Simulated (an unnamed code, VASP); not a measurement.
## CdSe (Cadmoselite) in two plane-wave programs

One calculation is typed for both programs; each brings its own data sets and cutoff. How far apart do they land?

Main program and level: unnamed code; plane waves, with VASP 6.6.1 beside it; single point at LDA.

### Step 1. The structure

Symmetry: P6_3mc, No. 186, hexagonal system. The conventional cell has a = 4.299 Å, b = 4.299 Å, c = 7.010 Å, α = 90.00°, β = 90.00°, γ = 120.00°. Nearest to Cd lie 4 Se at 2.63 to 2.64 Å. Nearest to Se lie 4 Cd at 2.63 to 2.64 Å. Farther neighbours and most contacts between anions are not listed.

### Step 2. The unnamed code: single point, LDA

The unnamed code runs on its default PAW (the set named soft_2) files.

A single point gives forces, pressure and levels at one fixed geometry, so differences don't come from the geometry; what else differs is listed under the comparison.

input.yaml

```yaml
crystal:
  lattice:
    - [4.299, 0.0, 0.0]
    - [-2.1495, 3.7230432109, 0.0]
    - [0.0, 0.0, 7.01]
  atoms:
    - { symbol: Cd, position: [0.3333333333, 0.6666666667, 0.0] }
    - { symbol: Cd, position: [0.6666666666, 0.3333333333, 0.5] }
    - { symbol: Se, position: [0.3333333333, 0.6666666667, 0.37679] }
    - { symbol: Se, position: [0.6666666666, 0.3333333333, 0.87679] }
hamiltonian:
  xc: lda
  pseudopotentials: { kind: paw }
kpoints:
  mp_grid: { grid: [7, 7, 4] }
scf:
  occupations: { method: fermi_dirac, width: 0.05 }
  n_extra_bands: 5
output:
  forces: true
  stress: true
  eigenvalues: true
  write_density: true
  write_potential: true
  elf: true
  volumetric_format: npy
```

Command:

```console
dft run input.yaml --threads 2 --pin off --max-ram 4608MiB --backend cpu --events-out ev --progress --plain --runs-dir out
```

Numbers of over 12 decimals in the logs are rounded to 6 here.

Output:

```text
scf.n_extra_bands = 5 over 36 filled bands (N_el = 72.0): the run solves 41 bands
Engine: dft, aarch64-unknown-linux-gnu
Pseudopotentials: kind: paw
Pseudopotential: Cd, paw, valence charge 20, recommended cutoff 420 eV (normal), Cd.paw
Pseudopotential: Se, paw, valence charge 16, recommended cutoff 420 eV (normal), Se.paw
Functional definition: SPW92
  exchange = slater_x
  correlation = pw_c
Crystal: 4 atoms, lattice volume = 112.198 Å³
Basis set: ecut = 420 eV, 2189 PW (Γ)
Bands: 41, of which v1, the nominal top of the filled ones, is band 36 counted from 1 (35 counted from 0)
Symmetry: 12 space group operations
Space group: P63mc (ITA 186), of the structure as read, at distance tolerance 4.8e-5 Å
k-points: 24 of 196 (time reversal used)
Non-local potential: Cd, projectors of the file, l = 0: 3, l = 1: 2, l = 2: 2, l = 3: 1
Non-local potential: Se, projectors of the file, l = 0: 2, l = 1: 2, l = 2: 3, l = 3: 1
PAW form: soft (Blöchl's): semilocal exchange-correlation on the pseudo side does not see the compensation charge
PAW frozen core: Cd, regenerated for the run's functional, and the local potential with it (the file was generated under x = pbe(κ = 0.804, μ = 0.219515), c = pbe(β = 0.066725))
PAW frozen core: Se, regenerated for the run's functional, and the local potential with it (the file was generated under x = pbe(κ = 0.804, μ = 0.219515), c = pbe(β = 0.066725))
PAW one-centre angular grid: Cd, 590 points (default); XC on 64 Gauss nodes
PAW one-centre angular grid: Se, 590 points (default); XC on 64 Gauss nodes
Initial density: superposition of atomic densities (neutral atoms: chi_scale 0, normalization atom), corrected by the library's trained network
Initial wavefunctions: pseudopotential atomic-orbital guess
Functional: x = slater, c = lda
SCF iter   1: F=—  HF=-27004.458464 eV  |F-HF|=—  |Δ(HF+E_count)|=         —  Δρ=7.11e-3  dr2=4.36e-2  ethr=1.77e-3  ⟨swp⟩=6.0  Hψ=3440  notcnv=0
preconditioner: auto → Resta (q_TF=auto, 2.534 Å⁻¹)  ε∞=4.7  [insulator: Δε(μ)=0.342 eV  Ē_g=10.889 eV  σ=0.050 eV  W_gap=0.93  n_scr=34 (ndim 8)  ℏωp=21.0 eV  f_vac=0.200  D(μ)=0.02/eV (n_scr^D=0)  ε∞_Penn≈4.7]
SCF iter   2: F=—  HF=-27004.446778 eV  |F-HF|=—  |Δ(HF+E_count)|=   1.17e-2  Δρ=2.94e-3  dr2=8.01e-3  ethr=6.05e-5  ⟨swp⟩=2.0  Hψ=1658  notcnv=0  defer=20
SCF iter   3: F=—  HF=-27004.445081 eV  |F-HF|=—  |Δ(HF+E_count)|=   1.70e-3  Δρ=1.03e-3  dr2=1.10e-3  ethr=1.11e-5  ⟨swp⟩=2.0  Hψ=1051  notcnv=0  defer=20
SCF iter   4: F=—  HF=-27004.445000 eV  |F-HF|=—  |Δ(HF+E_count)|=   8.08e-5  Δρ=1.87e-4  dr2=4.43e-5  ethr=1.53e-6  ⟨swp⟩=2.0  Hψ=1104  notcnv=0  defer=20
SCF iter   5: F=—  HF=-27004.445044 eV  |F-HF|=—  |Δ(HF+E_count)|=   4.39e-5  Δρ=3.60e-5  dr2=2.64e-6  ethr=6.15e-8  ⟨swp⟩=2.2  Hψ=1118  notcnv=0  defer=20
SCF iter   6: F=—  HF=-27004.445045 eV  |F-HF|=—  |Δ(HF+E_count)|=   1.70e-6  Δρ=1.63e-5  dr2=4.18e-7  ethr=3.67e-9  ⟨swp⟩=2.0  Hψ=1635  notcnv=0  defer=20
SCF iter   7: F=-27004.445045 eV  HF=-27004.445045 eV  |F-HF|=1.34e-8  |Δ(HF+E_count)|=   1.42e-7  Δρ=5.85e-6  dr2=3.61e-8  ethr=1.39e-10  ⟨swp⟩=11.5  Hψ=7144  notcnv=0
SCF 1 converged in 7 iterations: F = -27004.445045 eV  dr2 = 3.61e-8
  Residual-converged pass: ⟨swp⟩=1.0  Hψ=1080  notcnv=0  max |occ|·‖R‖ = 7.0e-9 eV (tolerance 1.0e-8 eV)  dr2=3.61e-8  dr2_onsite=1.61e-8  max |Δocc| = 8.4e-13
  greatest PAW one-centre occupation: 1.000 electrons in one spin orbital (limit 2), on the Cd atom at site 1 (counted from 0), in its partial waves of l = 0
SCF converged after 7 iterations
Free energy (F): -27004.445045 eV
Harris-Foulkes:  -27004.445045 eV  (|F-HF|=1.34e-8)
Internal energy: -27004.444863 eV  (E = F + TS)
E sigma→0 (E₀):  -27004.444954 eV
Entropy (-TS):   -0.000183 eV (-0.046 meV/atom)
Fermi energy:    7.425701 eV
--- Per-component energies (eV) ---
  E_band       = -1803.878310
  E_kinetic    = 1248.693844
  E_local      = -12789.108356  (includes V_loc(G=0)·N_el)
  E_nonlocal   = -1096.570887
  E_hartree    = 6064.230578
  E_xc         = -557.783827
  E_vxc        = -639.230133  (∫ρ·V_xc dr)
  E_paw        = -11549.003679  (= ΣΔE_a)
  E_vpaw       = -656.126523  (= ΣTr[D̂ρ^β])
  E_aug_tail   = -0.001198  (compensation charges beyond the density's cutoff)
  E_ewald      = -8330.869200
  E_core_change = 5.967862  (= ΣΔE_core)
  E_smearing   = -0.000183  (= −TS)
  E_closure    = 0.000000  (closes the sum)
  Σ components = -27004.445045   (vs F -27004.445045, Δ=0.00e0)
--- Forces (eV/Å), atoms counted from 1 ---
  atom   1  Cd    -0.00000000    -0.00000000     0.02731996
  atom   2  Cd    -0.00000000     0.00000000     0.02731996
  atom   3  Se     0.00000000    -0.00000000    -0.02730476
  atom   4  Se    -0.00000000     0.00000000    -0.02730476
  max |Σ_I F_I| component: 3.04e-5 eV/Å
--- Stress (GPa, compression-positive) ---
       -1.769729       0.000000       0.000000
       -0.000000      -1.769729      -0.000000
        0.000000       0.000000      -1.873516
  P = ⅓ Tr σ = -1.8043 GPa (-18.043 kbar)
--- Band table (eV; the first three rows and the last of 24) ---
  k-point 0: bands = [... 32 lower, 6.4215, 7.1515, 7.1977, 7.1977, 7.5945, 9.1768, 12.9301, 12.9301, ... 1 higher]
  k-point 1: bands = [... 32 lower, 6.5266, 6.5266, 7.0743, 7.0743, 8.7241, 9.2722, 12.7667, 13.0227, ... 1 higher]
  k-point 2: bands = [... 32 lower, 6.7913, 6.7913, 6.7913, 6.7913, 9.3594, 9.3594, 12.8645, 12.8645, ... 1 higher]
  k-point 23: bands = [... 32 lower, 4.8390, 4.8390, 6.0301, 6.0301, 10.7601, 10.7601, 12.7574, 12.7574, ... 1 higher]
```

It took 11 s on 2 threads of Arm Neoverse N1, shared host; peak memory 0.37 GiB.

In the SCF lines HF is the Harris–Foulkes energy and dr2 the Hartree energy of the density residual, in eV; the loop may stop once dr2 is under the threshold and the program's other checks hold. Hψ counts applications of the Hamiltonian.

The run ends at a pressure of -1.80 GPa, with forces up to 0.027 eV/Å.

### Step 3. VASP: single point, LDA

The same cell, functional (in two slightly different forms), mesh and smearing now go to VASP, with its own data sets and cutoff.

Lines of VASP's logs that name or quote its potential files are left out.

run.py

```python
import numpy as np
from ase.calculators.vasp import Vasp
from ase.io import read
from ase.dft.bandgap import bandgap

atoms = read('CdSe.cif')

calc = Vasp(
    xc='lda',
    pp='LDA',
    prec='Accurate',
    encut=400,
    ediff=1e-06,
    nelm=100,
    ismear=-1,
    sigma=0.05,
    lreal=False,
    algo='Normal',
    nbands=24,
    lorbit=11,
    lwave=False,
    lcharg=False,
    kpar=4,
    isif=2,
    pp_version='64',
    setups={'Cd': '', 'Se': ''},
    kpts=(7, 7, 4),
    gamma=True,
    txt='vasp.out',
)
atoms.calc = calc

print("energy (eV):", round(atoms.get_potential_energy(), 6))
print("Fermi level (eV):", round(calc.get_fermi_level(), 4))
print("forces (eV/A):")
print(np.round(atoms.get_forces(), 4))
print("stress (GPa, Voigt, tension positive):", np.round(atoms.get_stress() * 160.21766, 3))
gap, p1, p2 = bandgap(calc, direct=False)
print("gap on the mesh (eV):", round(gap, 4))
```

CdSe.cif

```cif
data_CdSe
_cell_length_a 4.29900000
_cell_length_b 4.29900000
_cell_length_c 7.01000000
_cell_angle_alpha 90.00000000
_cell_angle_beta 90.00000000
_cell_angle_gamma 120.00000000
_space_group_name_H-M_alt 'P6_3mc'
_space_group_name_Hall 'P 6c -2c'
_space_group_IT_number 186
loop_
_space_group_symop_operation_xyz
'x,y,z'
'x-y,x,z+1/2'
'-y,x-y,z'
'-x,-y,z+1/2'
'-x+y,-x,z'
'y,-x+y,z+1/2'
'y,x,z+1/2'
'x,x-y,z'
'x-y,-y,z+1/2'
'-y,-x,z'
'-x,-x+y,z+1/2'
'-x+y,y,z'
loop_
_atom_site_label
_atom_site_type_symbol
_atom_site_symmetry_multiplicity
_atom_site_Wyckoff_symbol
_atom_site_fract_x
_atom_site_fract_y
_atom_site_fract_z
_atom_site_occupancy
Cd1 Cd 2 b 0.3333333333 0.6666666667 0.0000000000 1
Se1 Se 2 b 0.3333333333 0.6666666667 0.3767900000 1
```

The projector-augmented-wave data sets are Cd and Se (LDA family, release 64).

Command:

```console
export ASE_VASP_COMMAND="mpirun -np 4 vasp_std"
python run.py
```

Output:

```text
energy (eV): -13.500249
Fermi level (eV): 1.0807
forces (eV/A):
[[-0.     -0.      0.0298]
 [ 0.      0.      0.0298]
 [ 0.      0.     -0.0298]
 [-0.      0.     -0.0298]]
stress (GPa, Voigt, tension positive): [ 1.722  1.722  1.836 -0.    -0.     0.   ]
gap on the mesh (eV): 0.4272
```

Hardware: 4 MPI ranks of Intel Xeon 6975P-C (Granite Rapids), shared host.

The INCAR that ASE wrote:

```
ENCUT = 400.000000
SIGMA = 0.050000
EDIFF = 1.00e-06
ALGO = Normal
PREC = Accurate
ISIF = 2
ISMEAR = -1
KPAR = 4
LORBIT = 11
NBANDS = 24
NELM = 100
LCHARG = .FALSE.
LWAVE = .FALSE.
LREAL = .FALSE.
```

ASE turned this into the KPOINTS:

```
KPOINTS created by Atomic Simulation Environment
0
Gamma
7 7 4
0 0 0
```

OUTCAR, selected parts (step 3):

```text
ion  position               nearest neighbor table
   1  0.333  0.667  0.000-   4 2.63   4 2.63   4 2.63   3 2.64
   2  0.667  0.333  0.500-   3 2.63   3 2.63   3 2.63   4 2.64
   3  0.333  0.667  0.377-   2 2.63   2 2.63   2 2.63   1 2.64
   4  0.667  0.333  0.877-   1 2.63   1 2.63   1 2.63   2 2.64

  LATTYP: Found a hexagonal cell.
 ALAT       =     4.2990000000
 C/A-ratio  =     1.6306117702

 Subroutine GETGRP returns: Found 12 space group operations
 (whereof  6 operations were pure point group operations)

The static configuration has the point symmetry C_3v.
 The point group associated with its full space group is C_6v.

 Found     24 irreducible k-points:

   k-points           NKPTS =     24   k-points in BZ     NKDIM =     24   number of bands    NBANDS=     24

   dimension x,y,z NGX =    28 NGY =   28 NGZ =   48
   dimension x,y,z NGXF=    56 NGYF=   56 NGZF=   96

   ENCUT  =  400.0 eV  29.40 Ry    5.42 a.u.   7.01  7.01 11.43*2*pi/ulx,y,z

   NELECT =      36.0000    total number of electrons

 k-points in reciprocal lattice and weights: KPOINTS created by Atomic Simulation Env
   0.00000000  0.00000000  0.00000000       0.005
   0.14285714  0.00000000  0.00000000       0.031
   0.28571429 -0.00000000  0.00000000       0.031
   0.42857143 -0.00000000  0.00000000       0.031
   0.14285714  0.14285714  0.00000000       0.031
   0.28571429  0.14285714  0.00000000       0.061
   0.42857143  0.14285714  0.00000000       0.031
   0.28571429  0.28571429  0.00000000       0.031
   0.00000000  0.00000000  0.25000000       0.010
[...]
0.42857143  0.14285714  0.50000000       0.031
   0.28571429  0.28571429  0.50000000       0.031

 average (electrostatic) potential at core
       1 -40.7128       2 -40.7128       3 -62.6980       4 -62.6980

 E-fermi :   1.0807

 k-point     1 :       0.0000    0.0000    0.0000
  band No.  band energies     occupation
    ...
     14       0.0579      2.00000
     15       0.0579      2.00000
     16       0.7922      1.99377
     17       0.8377      1.98460
     18       0.8377      1.98460
     19       1.2649      0.04902
     20       2.8313      0.00000
     21       6.5506      0.00000
     22       6.5506      0.00000
     23       6.8425      0.00000
    ...

 k-point     2 :       0.1429    0.0000    0.0000
  band No.  band energies     occupation
    ...
     14      -0.8092      2.00000
     15      -0.4221      2.00000
     16      -0.1953      2.00000
     17       0.6385      1.99971
     18       0.6866      1.99924
     19       2.4626      0.00000
     20       3.6491      0.00000
     21       5.9970      0.00000
     22       6.8478      0.00000
     23       6.9927      0.00000
    ...

 k-point     3 :       0.2857   -0.0000    0.0000
  band No.  band energies     occupation
    ...
     14      -2.0153      2.00000
     15      -1.6406      2.00000
     16      -0.6803      2.00000
     17       0.1694      2.00000
     18       0.3492      2.00000
     19       3.4637      0.00000
     20       4.1486      0.00000
     21       5.8182      0.00000
     22       6.5094      0.00000
     23       7.2040      0.00000
    ...

  Total       -1.2058503     -1.2058503     -1.2855245     -0.0000000      0.0000000      0.0000000
  in kB      -17.2194962    -17.2194962    -18.3572402     -0.0000000      0.0000000      0.0000000
  external PRESSURE =     -17.5987442 kB  Pullay stress =       0.0000000 kB

  energy-cutoff  :      400.00
  volume of cell :      112.20
      direct lattice vectors                 reciprocal lattice vectors
     4.299000000  0.000000000  0.000000000     0.232612235  0.134298737  0.000000000
    -2.149500000  3.723043211  0.000000000     0.000000000  0.268597473  0.000000000
     0.000000000  0.000000000  7.010000000     0.000000000  0.000000000  0.142653352

 POSITION                                       TOTAL-FORCE (eV/Angst)
 -----------------------------------------------------------------------------------
     -0.00000      2.48203      0.00000        -0.000000     -0.000000      0.029759
      2.14950      1.24101      3.50500         0.000000      0.000000      0.029759
     -0.00000      2.48203      2.64130         0.000000      0.000000     -0.029759
      2.14950      1.24101      6.14630        -0.000000      0.000000     -0.029759
 -----------------------------------------------------------------------------------
    total drift:                                0.000000      0.000000     -0.000334

  FREE ENERGIE OF THE ION-ELECTRON SYSTEM (eV)
  ---------------------------------------------------
  free  energy   TOTEN  =       -13.5003203240 eV

  energy  without entropy=      -13.5001774374  energy(sigma->0) =      -13.50024888

 total charge
# of ion       s       p       d       tot
------------------------------------------
    1        0.458   0.320   9.540  10.319
    2        0.458   0.320   9.540  10.319
    3        1.450   2.378   0.023   3.850
    4        1.450   2.378   0.023   3.850
--------------------------------------------------
tot          3.816   5.397  19.126  28.338

[... 3 further parts left out ...]
```

### Step 4. Differences

Known differences besides the potentials themselves: the two LDA forms differ slightly; the data sets hold 72 valence electrons in the unnamed code (default PAW (the set named soft_2) files) and 36 in VASP; the cutoff is 420 eV in the unnamed code and 400 eV in VASP. Total energies have different zeros and are not compared.

Compared:

| quantity | unnamed code | VASP | difference |
| --- | --- | --- | --- |
| pressure (GPa) | -1.80 | -1.76 | -0.04 |
| gap on the k mesh (eV) | 0.397 | 0.427 | -0.030 |

At this near-relaxed geometry the largest component of a force difference is 2 meV/Å. A gap on the mesh is an upper bound, since the band edges may lie between its points. The unnamed code's pressure holds a Pulay correction of 0.02 GPa; VASP's holds none.

### Step 5. Results

| Property | Result |
| --- | --- |
| difference in gap on the k mesh (single point, LDA) | -0.030 eV |

In words: The difference in gap on the k mesh is -0.030 eV (single point, LDA), within the 0.08 eV picked in this series as the mark of a large difference. Such differences can come from data sets, numerical settings and the points named under the comparisons, not from the functional's error against experiment.

[Lines on the potential files, build, host, timing and source positions are cut from VASP's logs without a mark.]

[Logs are printed without paths, hosts, clocks, repeated set-up lines and the standing remarks that a program may print on its own settings, such as how far it seeks lower states.]

[Hosts, paths, dates, database ids (printed as entryN), source tags and the programs' standing remarks are cut or masked in the printed files.]
